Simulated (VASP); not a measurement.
# SrSe (rock salt): computed properties

The numbers are results of PBEsol GGA, VASP's PBE PAW potentials (set 64) (plane waves; VASP), not measurements.

| Quantity | Value |
|---|---|
| space group | Fm-3m (225) |
| cell | a = 6.2038 Å, b = 6.2038 Å, c = 6.2038 Å, α = 90.00°, β = 90.00°, γ = 90.00° |
| volume per atom | 29.85 Å³/atom |
| band gap (over mesh and band path) | 2.02 eV |
| smallest direct gap (over mesh and band path) | 2.62 eV |
| band-edge character | indirect, Γ to X |
| density | 4.63 g/cm³ |
| optical Γ-point spectrum | 137 (×3) cm⁻¹ |

```
SrSe
1.0
    0.00000     3.10192     3.10192
    3.10192     0.00000     3.10192
    3.10192     3.10192     0.00000
Sr Se
1 1
Direct
  0.00000   0.00000   0.00000
  0.50000   0.50000   0.50000
```

Measured: a 6.234 Å (computed value off by -0.5 %), as given by M J Lucero et al., Journal of Physics Condensed Matter (2012), arXiv:1111.4515. The calculation is for a static lattice, while the measured a holds thermal and zero-point effects, which are part of the difference.

The compound is SrSe in the rock salt structure. It was relaxed first. Symmetry was kept, so distortions that lower it aren't found.
